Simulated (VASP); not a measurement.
# G0W0 gap of BAs against strain, part 2 of 4

Wanted: the deformation potential of the gap of BAs, from G0W0. The cell is of the zinc-blende type, one of the forms listed for this formula. The start is a cell from a database of measured crystal structures.

VASP 6.6.1, plane waves and PAW; the level of theory is named at each step.

So far, gap on the k-mesh (eV): step 3 (empty bands) 1.26.

**4. G0W0**

This step: G0W0 on PBE; plane waves and PAW (As_GW, B_GW) (VASP 6.6.1).

One pass of GW corrects the levels to first order, with G and W from the starting orbitals.

INCAR

```
SYSTEM = BAs
PREC = Accurate
ENCUT = 340
ISMEAR = 0
SIGMA = 0.01
LREAL = .FALSE.
GGA = PE
NBANDS = 120
ALGO = EVGW0
NELMGW = 1
ENCUTGW = 150
NOMEGA = 48
PRECFOCK = Fast
NBANDSGW = 16
LWAVE = .FALSE.
LCHARG = .FALSE.
```

POSCAR

```
BAs
1.0
    0.0000000000      2.3885000000      2.3885000000
    2.3885000000      0.0000000000      2.3885000000
    2.3885000000      2.3885000000      0.0000000000
As B
1 1
Direct
    0.7500000000      0.7500000000      0.7500000000
    0.0000000000      0.0000000000      0.0000000000
```

KPOINTS

```
Automatic mesh
0
Gamma
6 6 6
0 0 0
```

The projector-augmented-wave data sets are As_GW and B_GW (PBE family, release 64).

Launch:

```bash
mpirun -np 8 vasp_std
```

The log of the run:

```text
[banner, memory and clock lines left out]
running    8 mpi-ranks, on    1 nodes
 distrk:  each k-point on    8 cores,    1 groups
 distr:  one band on    1 cores,    8 groups

 POSCAR found type information on POSCAR AsB
 POSCAR found :  2 types and       2 ions
 [... a notice as in an earlier step ...]

|                                                                             |
|           W    W    AA    RRRRR   N    N  II  N    N   GGGG   !!!           |
|           W    W   A  A   R    R  NN   N  II  NN   N  G    G  !!!           |
|           W    W  A    A  R    R  N N  N  II  N N  N  G       !!!           |
|           W WW W  AAAAAA  RRRRR   N  N N  II  N  N N  G  GGG   !            |
|           WW  WW  A    A  R   R   N   NN  II  N   NN  G    G                |
|           W    W  A    A  R    R  N    N  II  N    N   GGGG   !!!           |
|                                                                             |
|     The default for ENCUTGWSOFT is different in this version of VASP.       |
|     please manually set ENCUTGWSOFT =150 in the INCAR file.                 |
|                                                                             |

 LDA part: xc-table for (Slater+PW92), standard interpolation
 found WAVECAR, reading the header
 POSCAR, INCAR and KPOINTS ok, starting setup
 FFT: planning ... GRIDC
 FFT: planning ... GRID_SOFT
 FFT: planning ... GRID
 reading WAVECAR
 the WAVECAR file was read successfully
 initial charge from wavefunction
 available memory per node:     32.46 GB, setting MAXMEM to     33234

 The Fermi energy was updated, please check that it is located mid-gap
 values below the HOMO (VB) or above the LUMO (CB) will cause erroneous energies
 E-fermi :   6.8067

 calculate exact exchange contribution
 the WAVEDER file was read successfully
energies w=
    0.000    0.000    0.533    0.000    1.065    0.000    1.592    0.000
    2.112    0.000    2.626    0.000    3.130    0.000    3.626    0.000
    4.112    0.000    4.589    0.000    5.058    0.000    5.519    0.000
    5.973    0.000    6.422    0.000    6.868    0.000    7.311    0.000
    7.753    0.000    8.197    0.000    8.644    0.000    9.097    0.000
    9.557    0.000   10.028    0.000   10.512    0.000   11.013    0.000
   11.534    0.000   12.079    0.000   12.654    0.000   13.263    0.000
   13.914    0.000   14.615    0.000   15.376    0.000   16.210    0.000
   17.131    0.000   18.159    0.000   19.319    0.000   20.644    0.000
   22.178    0.000   23.979    0.000   26.133    0.000   28.757    0.000
   32.031    0.000   36.235    0.000   41.830    0.000   49.638    0.000
   61.273    0.000   80.405    0.000  117.562    0.000  220.219    0.000
 responsefunction array rank=     128
 LDA part: xc-table for (Slater+PW92), standard interpolation

 min. memory requirement per mpi rank    111.5 MB, per node    892.4 MB

 allocating   6 responsefunctions rank=   128
 shmem allocating  48 responsefunctions rank=   128
 response function shared by NCSHMEM nodes    1
 Doing            6  frequencies on each core in blocks of           48
NQ=   1    0.0000    0.0000    0.0000,
|.........|.........|.........|.........|.........|.........|.........|.........
 performed        261000 updates of chi_q(r,r)
 total number of BLAS operations         26.75 Gflops
NQ=   2    0.1667    0.0000    0.0000,
|.........|.........|.........|.........|.........|.........|.........|.........
 performed        784000 updates of chi_q(r,r)
 total number of BLAS operations         89.03 Gflops
NQ=   3    0.3333    0.0000    0.0000,
|.........|.........|.........|.........|.........|.........|.........|.........
 performed       1307000 updates of chi_q(r,r)
 total number of BLAS operations        146.30 Gflops
NQ=   4    0.5000    0.0000    0.0000,
|.........|.........|.........|.........|.........|.........|.........|.........
 performed       1737000 updates of chi_q(r,r)
 total number of BLAS operations        195.94 Gflops
NQ=   5    0.1667    0.1667    0.0000,
|.........|.........|.........|.........|.........|.........|.........|.........
 performed       2260000 updates of chi_q(r,r)
 total number of BLAS operations        249.36 Gflops
NQ=   6    0.3333    0.1667    0.0000,
|.........|.........|.........|.........|.........|.........|.........|.........
 performed       3113000 updates of chi_q(r,r)
 total number of BLAS operations        339.64 Gflops
NQ=   7    0.5000    0.1667    0.0000,
|.........|.........|.........|.........|.........|.........|.........|.........
 performed       3966000 updates of chi_q(r,r)
 total number of BLAS operations        429.91 Gflops
NQ=   8   -0.3333    0.1667    0.0000,
|.........|.........|.........|.........|.........|.........|.........|.........
 performed       4819000 updates of chi_q(r,r)
 total number of BLAS operations        520.18 Gflops
NQ=   9   -0.1667    0.1667    0.0000,
|.........|.........|.........|.........|.........|.........|.........|.........
 performed       5549000 updates of chi_q(r,r)
 total number of BLAS operations        592.18 Gflops
NQ=  10    0.3333    0.3333    0.0000,
|.........|.........|.........|.........|.........|.........|.........|.........
 performed       6072000 updates of chi_q(r,r)
 total number of BLAS operations        645.60 Gflops
NQ=  11    0.5000    0.3333    0.0000,
|.........|.........|.........|.........|.........|.........|.........|.........
 performed       6925000 updates of chi_q(r,r)
 total number of BLAS operations        734.31 Gflops
NQ=  12   -0.3333    0.3333    0.0000,
|.........|.........|.........|.........|.........|.........|.........|.........
 performed       7655000 updates of chi_q(r,r)
 total number of BLAS operations        812.93 Gflops
NQ=  13    0.5000    0.5000    0.0000,
|.........|.........|.........|.........|.........|.........|.........|.........
 performed       8032000 updates of chi_q(r,r)
 total number of BLAS operations        853.53 Gflops
NQ=  14    0.5000    0.3333    0.1667,
|.........|.........|.........|.........|.........|.........|.........|.........
 performed       9000000 updates of chi_q(r,r)
 total number of BLAS operations        947.27 Gflops
NQ=  15   -0.3333    0.3333    0.1667,
|.........|.........|.........|.........|.........|.........|.........|.........
 performed       9907000 updates of chi_q(r,r)
 total number of BLAS operations       1038.29 Gflops
NQ=  16   -0.3333    0.5000    0.1667,
|.........|.........|.........|.........|.........|.........|.........|.........
 performed      10641000 updates of chi_q(r,r)
 total number of BLAS operations       1109.36 Gflops
 resolving degeneracies of screened two electron integrals

 calculate QP shifts <psi_nk| G(iteration)W_0 |psi_nk>: iteration 1
 entering main loop
```

Run time: 39 s. Hardware: 8 MPI ranks of AMD EPYC 9R45, shared host; peak memory 1.2 GiB; 4.1 min of CPU time.

OUTCAR, selected parts (step 4):

```text
The static configuration has the point symmetry T_d .

 Found     16 irreducible k-points:

   k-points           NKPTS =     16   k-points in BZ     NKDIM =    216   number of bands    NBANDS=    120

   NELECT =       8.0000    total number of electrons

 E-fermi :   6.8067

 QP shifts <psi_nk| G(iteration)W_0 |psi_nk>: iteration 1
 for sc-GW calculations column KS-energies equals QP-energies in previous step
 and V_xc(KS)=  KS-energies - (<T + V_ion + V_H > + <T+V_H+V_ion>^1  + <V_x>^1)
 k-point   1 :       0.0000    0.0000    0.0000
  band No.  KS-energies  QP-energies   sigma(KS)   V_xc(KS)     V^pw_x(r,r')   Z            occupation Imag(sigma)
      1      -9.2365     -10.0079     -12.7604     -11.6549     -19.6016       0.6977       2.0000       1.2377
      2       6.1743       5.6393     -13.2664     -12.5865     -13.9902       0.7869       2.0000       0.0735
      3       6.1743       5.6393     -13.2664     -12.5865     -13.9902       0.7869       2.0000       0.0735
      4       6.1743       5.6393     -13.2664     -12.5865     -13.9902       0.7869       2.0000       0.0735
      5       9.4405       9.7341     -11.0152     -11.3898      -6.7578       0.7840       0.0000      -0.0605
      6       9.4405       9.7341     -11.0152     -11.3898      -6.7578       0.7840       0.0000      -0.0605
      7       9.4405       9.7341     -11.0152     -11.3898      -6.7578       0.7840       0.0000      -0.0605
      8      10.8291      11.3772     -11.8974     -12.6195      -6.6662       0.7589       0.0000      -0.0942
    ...

 k-point   2 :       0.1667    0.0000    0.0000
  band No.  KS-energies  QP-energies   sigma(KS)   V_xc(KS)     V^pw_x(r,r')   Z            occupation Imag(sigma)
      1      -8.7832      -9.5484     -12.7835     -11.6950     -19.4607       0.7030       2.0000       1.1830
      2       3.2123       2.5829     -12.8640     -12.0461     -14.5714       0.7695       2.0000       0.0979
      3       5.4914       4.9457     -13.0989     -12.4031     -14.0149       0.7844       2.0000       0.0753
      4       5.4914       4.9457     -13.0989     -12.4031     -14.0149       0.7844       2.0000       0.0753
      5       9.4592       9.7825     -11.2167     -11.6312      -6.7505       0.7799       0.0000      -0.0668
      6      10.3277      10.6359     -11.1508     -11.5471      -6.6000       0.7776       0.0000      -0.0704
      7      10.3277      10.6359     -11.1508     -11.5471      -6.6000       0.7776       0.0000      -0.0704
      8      12.8060      13.2212     -11.6819     -12.2357      -6.0004       0.7497       0.0000      -0.1401
    ...

 k-point   3 :       0.3333    0.0000    0.0000
  band No.  KS-energies  QP-energies   sigma(KS)   V_xc(KS)     V^pw_x(r,r')   Z            occupation Imag(sigma)
      1      -7.5163      -8.2457     -12.8680     -11.8490     -19.0884       0.7158       2.0000       1.0193
      2      -0.5728      -1.3022     -12.6132     -11.6200     -16.0098       0.7343       2.0000       0.2369
      3       4.6567       4.0691     -13.0809     -12.3271     -14.3613       0.7796       2.0000       0.0835
      4       4.6567       4.0691     -13.0809     -12.3271     -14.3613       0.7796       2.0000       0.0835
      5       9.0191       9.3076     -11.2466     -11.6158      -6.8115       0.7814       0.0000      -0.0668
      6      10.9931      11.2720     -10.8198     -11.1792      -5.9786       0.7762       0.0000      -0.0874
      7      10.9931      11.2720     -10.8198     -11.1792      -5.9786       0.7762       0.0000      -0.0874
      8      14.8480      15.0988     -10.4943     -10.8306      -4.1423       0.7457       0.0000      -0.2486
    ...

[... 7 parts as in an earlier step ...]

[... 5 further parts left out ...]
```

This step gave:

* quasiparticle gap on the mesh: 1.873 eV
* smallest direct quasiparticle gap on the mesh: 4.095 eV
* gap of the starting orbitals on the mesh: 1.265 eV

GW takes the gap from 1.265 to 1.873 eV. The mesh misses a band edge: at the starting level the path gave a gap 0.10 eV smaller. Spin-orbit coupling is left out. The value holds for 120 bands, ENCUTGW = 150 eV and this mesh, and isn't shown to be converged in them.

**5. Ground state of a strained cell, scale 0.94**

This step: PBE; plane waves and PAW (As_GW, B_GW) (VASP 6.6.1).

The volume is scaled by 0.94, at the same cutoff, mesh and band count, and the chain is run again.

INCAR

```
SYSTEM = BAs
PREC = Accurate
ENCUT = 340
EDIFF = 1E-08
NELM = 100
ISMEAR = 0
SIGMA = 0.01
LREAL = .FALSE.
ALGO = Normal
GGA = PE
NBANDS = 10
LORBIT = 11
LWAVE = .TRUE.
LCHARG = .FALSE.
KPAR = 8
```

POSCAR

```
BAs
1.0
    0.0000000000      2.3397414207      2.3397414207
    2.3397414207      0.0000000000      2.3397414207
    2.3397414207      2.3397414207      0.0000000000
As B
1 1
Direct
    0.7500000000      0.7500000000      0.7500000000
    0.0000000000      0.0000000000      0.0000000000
```

KPOINTS is that of step 4.

Launch:

```bash
mpirun -np 8 vasp_std
```

The log of the run:

```text
[banner, memory and clock lines left out]
running    8 mpi-ranks, on    1 nodes
 distrk:  each k-point on    1 cores,    8 groups
 distr:  one band on    1 cores,    1 groups

 POSCAR found type information on POSCAR AsB
 POSCAR found :  2 types and       2 ions
 [... a notice as in an earlier step ...]

 LDA part: xc-table for (Slater+PW92), standard interpolation
 POSCAR, INCAR and KPOINTS ok, starting setup
 FFT: planning ... GRIDC
 FFT: planning ... GRID_SOFT
 FFT: planning ... GRID
 WAVECAR not read
 entering main loop
       N       E                     dE             d eps       ncg     rms          rms(c)
DAV:   1     0.976047380019E+01    0.97605E+01   -0.32784E+03   320   0.580E+02
DAV:   2    -0.115350704857E+02   -0.21296E+02   -0.20707E+02   484   0.109E+02
DAV:   3    -0.120944186819E+02   -0.55935E+00   -0.55838E+00   390   0.159E+01
DAV:   4    -0.120985832270E+02   -0.41645E-02   -0.41642E-02   406   0.159E+00
DAV:   5    -0.120986624471E+02   -0.79220E-04   -0.79220E-04   408   0.156E-01    0.436E+00
DAV:   6    -0.113784595821E+02    0.72020E+00   -0.20134E+00   470   0.773E+00    0.179E+00
DAV:   7    -0.113035334658E+02    0.74926E-01   -0.22190E-01   422   0.261E+00    0.750E-01
DAV:   8    -0.112953351331E+02    0.81983E-02   -0.21377E-02   358   0.945E-01    0.783E-02
DAV:   9    -0.112957270267E+02   -0.39189E-03   -0.60638E-04   394   0.173E-01    0.420E-02
DAV:  10    -0.112958493483E+02   -0.12232E-03   -0.19096E-04   352   0.963E-02    0.808E-03
DAV:  11    -0.112958485542E+02    0.79410E-06   -0.53605E-06   386   0.140E-02    0.415E-03
DAV:  12    -0.112958489479E+02   -0.39379E-06   -0.17024E-06   368   0.924E-03    0.605E-04
DAV:  13    -0.112958489419E+02    0.60081E-08   -0.51896E-08   380   0.159E-03
   1 F= -.11295849E+02 E0= -.11295849E+02  d E =-.239577E-25
 writing wavefunctions
```

It took 1.2 s on 8 MPI ranks; peak memory 0.74 GiB; 4.5 s of CPU time.

OUTCAR, selected parts (step 5):

```text
   ENCUT  =  340.0 eV  24.99 Ry    5.00 a.u.   4.97  4.97  4.97*2*pi/ulx,y,z

   NELECT =       8.0000    total number of electrons

 E-fermi :   6.9495

 k-point     1 :       0.0000    0.0000    0.0000
  band No.  band energies     occupation
      1      -9.1143      2.00000
      2       6.8792      2.00000
      3       6.8792      2.00000
      4       6.8792      2.00000
      5      10.2246      0.00000
      6      10.2246      0.00000
      7      10.2246      0.00000
      8      12.3311      0.00000
      9      16.7526      0.00000
    ...

  Total        2.0897758      2.0897758      2.0897758     -0.0000000      0.0000000     -0.0000000
  in kB      130.7003350    130.7003350    130.7003350     -0.0000000      0.0000000     -0.0000000
  external PRESSURE =     130.7003350 kB  Pullay stress =       0.0000000 kB

 POSITION                                       TOTAL-FORCE (eV/Angst)
 -----------------------------------------------------------------------------------
      3.50961      3.50961      3.50961         0.000000     -0.000000      0.000000
      0.00000      0.00000      0.00000        -0.000000      0.000000     -0.000000
 -----------------------------------------------------------------------------------
    total drift:                               -0.000001     -0.000001     -0.000001

  FREE ENERGIE OF THE ION-ELECTRON SYSTEM (eV)
  ---------------------------------------------------
  free  energy   TOTEN  =       -11.2958489419 eV

  energy  without entropy=      -11.2958489419  energy(sigma->0) =      -11.29584894

[... 4 parts as in an earlier step ...]

[... 12 further parts left out ...]
```

This step gave:

```
free energy (TOTEN)            : -11.30 eV
Fermi energy                   : 6.949 eV
pressure                       : 13.07 GPa
gap on the k-mesh              : 1.211 eV
least direct gap on the k-mesh : 3.345 eV
```

The run ends at a pressure of 13.07 GPa.

**6. Empty bands, scale 0.94**

The empty bands are made again, for the run that follows.

INCAR

```
SYSTEM = BAs
PREC = Accurate
ENCUT = 340
ISMEAR = 0
SIGMA = 0.01
LREAL = .FALSE.
GGA = PE
NBANDS = 120
ALGO = Exact
NELM = 1
LWAVE = .TRUE.
LCHARG = .FALSE.
LOPTICS = .TRUE.
NEDOS = 1000
CSHIFT = 0.1
```

POSCAR is that of step 5.

KPOINTS is that of step 5.

Launch:

```bash
mpirun -np 8 vasp_std
```

The log of the run:

```text
[... set-up lines as in an earlier step ...]
 entering main loop
       N       E                     dE             d eps       ncg     rms          rms(c)
DIA:   1    -0.112958490341E+02   -0.11296E+02    0.00000E+00     0   0.000E+00
   1 F= -.11295849E+02 E0= -.11295849E+02  d E =-.377981E-40
 writing wavefunctions
 optical routines
 imaginary and real dielectric function
 recalculating local potential from charge density
 direction            1
 direction            2
 direction            3
```

The job ended after 1.8 s (8 MPI ranks; peak memory 0.66 GiB; 8.5 s of CPU time).

Parts of OUTCAR (step 6):

```text
  Total        2.0903591      2.0903591      2.0903591     -0.0000000     -0.0000000     -0.0000000
  in kB      130.7368158    130.7368158    130.7368158     -0.0000000     -0.0000000     -0.0000000
  external PRESSURE =     130.7368158 kB  Pullay stress =       0.0000000 kB

 POSITION                                       TOTAL-FORCE (eV/Angst)
 -----------------------------------------------------------------------------------
      3.50961      3.50961      3.50961        -0.000000     -0.000000     -0.000000
      0.00000      0.00000      0.00000         0.000000      0.000000      0.000000
 -----------------------------------------------------------------------------------
    total drift:                               -0.000001     -0.000001     -0.000001

  FREE ENERGIE OF THE ION-ELECTRON SYSTEM (eV)
  ---------------------------------------------------
  free  energy   TOTEN  =       -11.2958490341 eV

  energy  without entropy=      -11.2958490341  energy(sigma->0) =      -11.29584903

[... 2 parts as in an earlier step ...]

[... 1 further part left out ...]
[key lines of the parts left out:]
E-fermi :   6.9706
```

(Part 2 of 4 ends here.)

[Lines on the potential files, build, host, timing and source positions are cut from VASP's logs without a mark.]

[Logs are printed without paths, hosts, clocks, repeated set-up lines and the standing remarks that a program may print on its own settings, such as how far it seeks lower states.]

[Hosts, paths, dates, database ids (printed as entryN), source tags and the programs' standing remarks are cut or masked in the printed files.]

[Pressures printed for these runs are not shown converged in the cutoff: they can be off by several GPa and have the wrong sign.]

[In band tables of VASP the shares of atoms and orbitals are scaled to a sum of 1 inside the atoms' spheres.]
